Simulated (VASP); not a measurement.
# OsRu (P-6m2) in VASP: notebook, part 2 of 2

VASP 6.6.1.

**6. Single point, PBEsol**

This run uses another cell than the first one, of 14.40 Å³/atom, 1.182 times its volume.

INCAR

```
  ALGO = Normal
  EDIFF = 1E-6
  ENCUT = 520
  GGA = PS
  ISIF = 2
  ISMEAR = 1
  LASPH = T
  LCHARG = F
  LREAL = F
  LWAVE = F
  NBANDS = 18
  NELM = 60
  PREC = Accurate
  SIGMA = 0.1
```

KPOINTS

```
k-points
0
Gamma
  12 12 7
```

POSCAR

```
OsRu
1.0
    2.7628962919      0.0000000000      0.0000000000
   -1.3814481459      2.3927383720      0.0000000000
    0.0000000000      0.0000000000      4.3569097082
Ru Os
1 1
Direct
    0.3333333333      0.6666666667      0.0000000000
    0.6666666667      0.3333333333      0.5000000000
```

Potentials or basis: VASP PAW PBE potentials, release 64 (Ru_pv, Os).

The run is started by

```bash
cat potpaw_PBE.64/Ru_pv/POTCAR potpaw_PBE.64/Os/POTCAR > POTCAR
mpirun -np 1 vasp_std > vasp.out
```

OUTCAR:

```text
EDIFF = 1E-6
   ENCUT = 520
   GGA = PS
   ISIF = 2
   ISMEAR = 1
   LASPH = T
   LREAL = F
   NELM = 60
   PREC = Accurate

 ion  position               nearest neighbor table
   1  0.333  0.667  0.000-   2 2.70   2 2.70   2 2.70   2 2.70   2 2.70   2 2.70
   2  0.667  0.333  0.500-   1 2.70   1 2.70   1 2.70   1 2.70   1 2.70   1 2.70

  LATTYP: Found a hexagonal cell.
 ALAT       =     2.7628962919
 C/A-ratio  =     1.5769356675

  Lattice vectors:

 A1 = (   2.7628962919,   0.0000000000,   0.0000000000)
 A2 = (  -1.3814481459,   2.3927383720,   0.0000000000)
 A3 = (   0.0000000000,   0.0000000000,   4.3569097082)

Analysis of symmetry for initial positions (statically):
=====================================================================
 Subroutine PRICEL returns:
 Original cell was already a primitive cell.

 Routine SETGRP: Setting up the symmetry group for a
 hexagonal supercell.

 Subroutine GETGRP returns: Found 12 space group operations
 (whereof 12 operations were pure point group operations)
 out of a pool of 24 trial point group operations.

The static configuration has the point symmetry D_3h.

Analysis of symmetry for dynamics (positions and initial velocities):
=====================================================================
 Subroutine PRICEL returns:
 Original cell was already a primitive cell.

 Routine SETGRP: Setting up the symmetry group for a
 hexagonal supercell.

 Subroutine GETGRP returns: Found 12 space group operations
 (whereof 12 operations were pure point group operations)
 out of a pool of 24 trial point group operations.

The dynamic configuration has the point symmetry D_3h.

 Subroutine INISYM returns: Found 12 space group operations
 (whereof 12 operations are pure point group operations),
[... 97 lines left out ...]
   LREAL  =      F    real-space projection
[... 7 lines left out ...]
   TEBEG  =    0.0;   TEEND  =   0.0 temperature during run
   PSTRESS=    0.0 pullay stress
   NELECT =      22.0000    total number of electrons
   NUPDOWN=      -1.0000    fix difference up-down
   EMIN   =  10.00;   EMAX   =-10.00  energy-range for DOS
   EFERMI =   0.00;   METHOD = LEGACY
   ISMEAR =     1;   SIGMA  =   0.10  broadening in eV -4-tet -1-fermi 0-gaus
   EFERMI_NEDOS =   21; number of points for ismear=-14 and -15
   IALGO  =     38    algorithm
   IMIX   =      4    mixing-type and parameters
     AMIX     =   0.40;   BMIX     =  1.00
     AMIX_MAG =   1.60;   BMIX_MAG =  1.00
  volume/ion in A,a.u.               =      14.40        97.19
  Fermi-wavevector in a.u.,A,eV,Ry     =   1.496475  2.827929 30.469416  2.239439
  Thomas-Fermi vector in A             =   2.608487
   LORBIT       =      0    0 simple, 1 ext, 2 COOP (PROOUT), +10 PAW based schemes
   GGA     = PS    functional components
   LHFCALC =     F    Hartree Fock is set to
   AEXX    =    0.0000 exact exchange contribution
   IVDW    =     0    specifies the selected vdW correction
   LEPSILON=     F    determine dielectric tensor
   LRPA    =     F    only Hartree local field effects (RPA)
 non-spin polarized calculation
 Methfessel and Paxton  Order N= 1 SIGMA  =   0.10
  energy-cutoff  :      520.00
  volume of cell :       28.80
 maximum number of plane-waves:       785
 NGX is ok and might be reduce to    24
   NGX = 11   NGY = 11   NGZ = 17

 number of electron      22.0000006 magnetization

 Free energy of the ion-electron system (eV)
  ---------------------------------------------------
  ext. energy  EPLUGINS =         0.00000000
  ---------------------------------------------------
  free energy    TOTEN  =       -22.33230859 eV

  energy without entropy =      -22.33059338  energy(sigma->0) =      -22.33173685

 E-fermi :  10.2958     XC(G=0): -13.9573

 val. band max:       10.2685842906   @ k =   0.3333   0.2500   0.2857
 cond. band min:      10.3252094679   @ k =   0.3333   0.0833   0.2857
 fundamental gap:      0.0566251773
 Fermi energy:        10.2958048181

 k-point     1 :       0.0000    0.0000    0.0000
  band No.  band energies     occupation
      1     -32.8080      2.00000
      2     -32.4058      2.00000
      3     -32.4058      2.00000
      4       0.7997      2.00000
      5       3.7763      2.00000
      6       7.5887      2.00000
[... 481 lines left out ...]
      5       4.6504      2.00000
      6       5.5876      2.00000
[... 10 lines left out ...]
     17      20.5411      0.00000
     18      21.9733      0.00000

 [... further k-points ...]
[... 5 lines left out ...]
  --------------------------------------------------------------------------------------
  -------------------------------------------------------------------------------------
  Total       -3.5661375     -3.5661375     -3.3254086     -0.0000000     -0.0000000     -0.0000000
  in kB     -198.3674040   -198.3674032   -184.9767928     -0.0000000     -0.0000000     -0.0000000
  external PRESSURE =    -193.9038667 kB  Pullay stress =       0.0000000 kB

 VOLUME and BASIS-vectors are now :
 -----------------------------------------------------------------------------
  energy-cutoff  :      520.00
  volume of cell :       28.80
      direct lattice vectors                 reciprocal lattice vectors
     2.762896292  0.000000000  0.000000000     0.361939029  0.208965596  0.000000000
    -1.381448146  2.392738372  0.000000000     0.000000000  0.417931192  0.000000000
     0.000000000  0.000000000  4.356909708     0.000000000  0.000000000  0.229520478

 POSITION                                       TOTAL-FORCE (eV/Angst)
 -----------------------------------------------------------------------------------
     -0.00000      1.59516      0.00000         0.000000     -0.000000      0.000000
      1.38145      0.79758      2.17845         0.000000      0.000000      0.000000
 -----------------------------------------------------------------------------------
    total drift:                                0.000000     -0.000000     -0.000000

  FREE ENERGIE OF THE ION-ELECTRON SYSTEM (eV)
  ---------------------------------------------------
  free  energy   TOTEN  =       -22.3323085897 eV

  energy  without entropy=      -22.3305933788  energy(sigma->0) =      -22.33173685
```

Wall time 34 s (1 thread of AMD EPYC 7R43 (Zen 3), shared host); peak memory 0.14 GiB.

What came out:

```
Free energy            : -22.3323 eV
Pressure               : -19.4 GPa
Band gap on the k mesh : zero (band 11 reaches 11.55 eV, above the bottom of band 12 at 8.68 eV)
```

Stress tensor (GPa, compression positive):
```
-19.84   0.00   0.00
  0.00 -19.84   0.00
  0.00   0.00 -18.50
```

Caveat: the PAW data sets were made with another functional, which shifts forces and pressure a little; spin-orbit coupling is left out, which moves the levels of the heavy elements.

**7. Overview**

| cell | gap on the mesh (eV) | pressure (GPa) |
| --- | --- | --- |
| a = 2.613, b = 2.613, c = 4.121 Å, angles 90.0, 90.0, 120.0°, 2 atoms | none | 57.6 |
| a = 2.652, b = 2.652, c = 4.182 Å, angles 90.0, 90.0, 120.0°, 2 atoms | none | 31.0 |
| a = 2.690, b = 2.690, c = 4.242 Å, angles 90.0, 90.0, 120.0°, 2 atoms | none | 10.1 |
| a = 2.727, b = 2.727, c = 4.300 Å, angles 90.0, 90.0, 120.0°, 2 atoms | none | -6.4 |
| a = 2.763, b = 2.763, c = 4.357 Å, angles 90.0, 90.0, 120.0°, 2 atoms | none | -19.4 |

Alike in all rows: task single point; level PBEsol; potentials or basis VASP PAW PBE potentials, release 64 (Ru_pv, Os); no spin polarisation; k mesh 12 × 12 × 7; cutoff (eV) 520; smearing methfessel-paxton 0.1 eV.

Caveats: the PAW data sets were made with another functional, which shifts forces and pressure a little; spin-orbit coupling is left out, which moves the levels of the heavy elements.

Absolute energies hang on the potentials; compare differences alone.
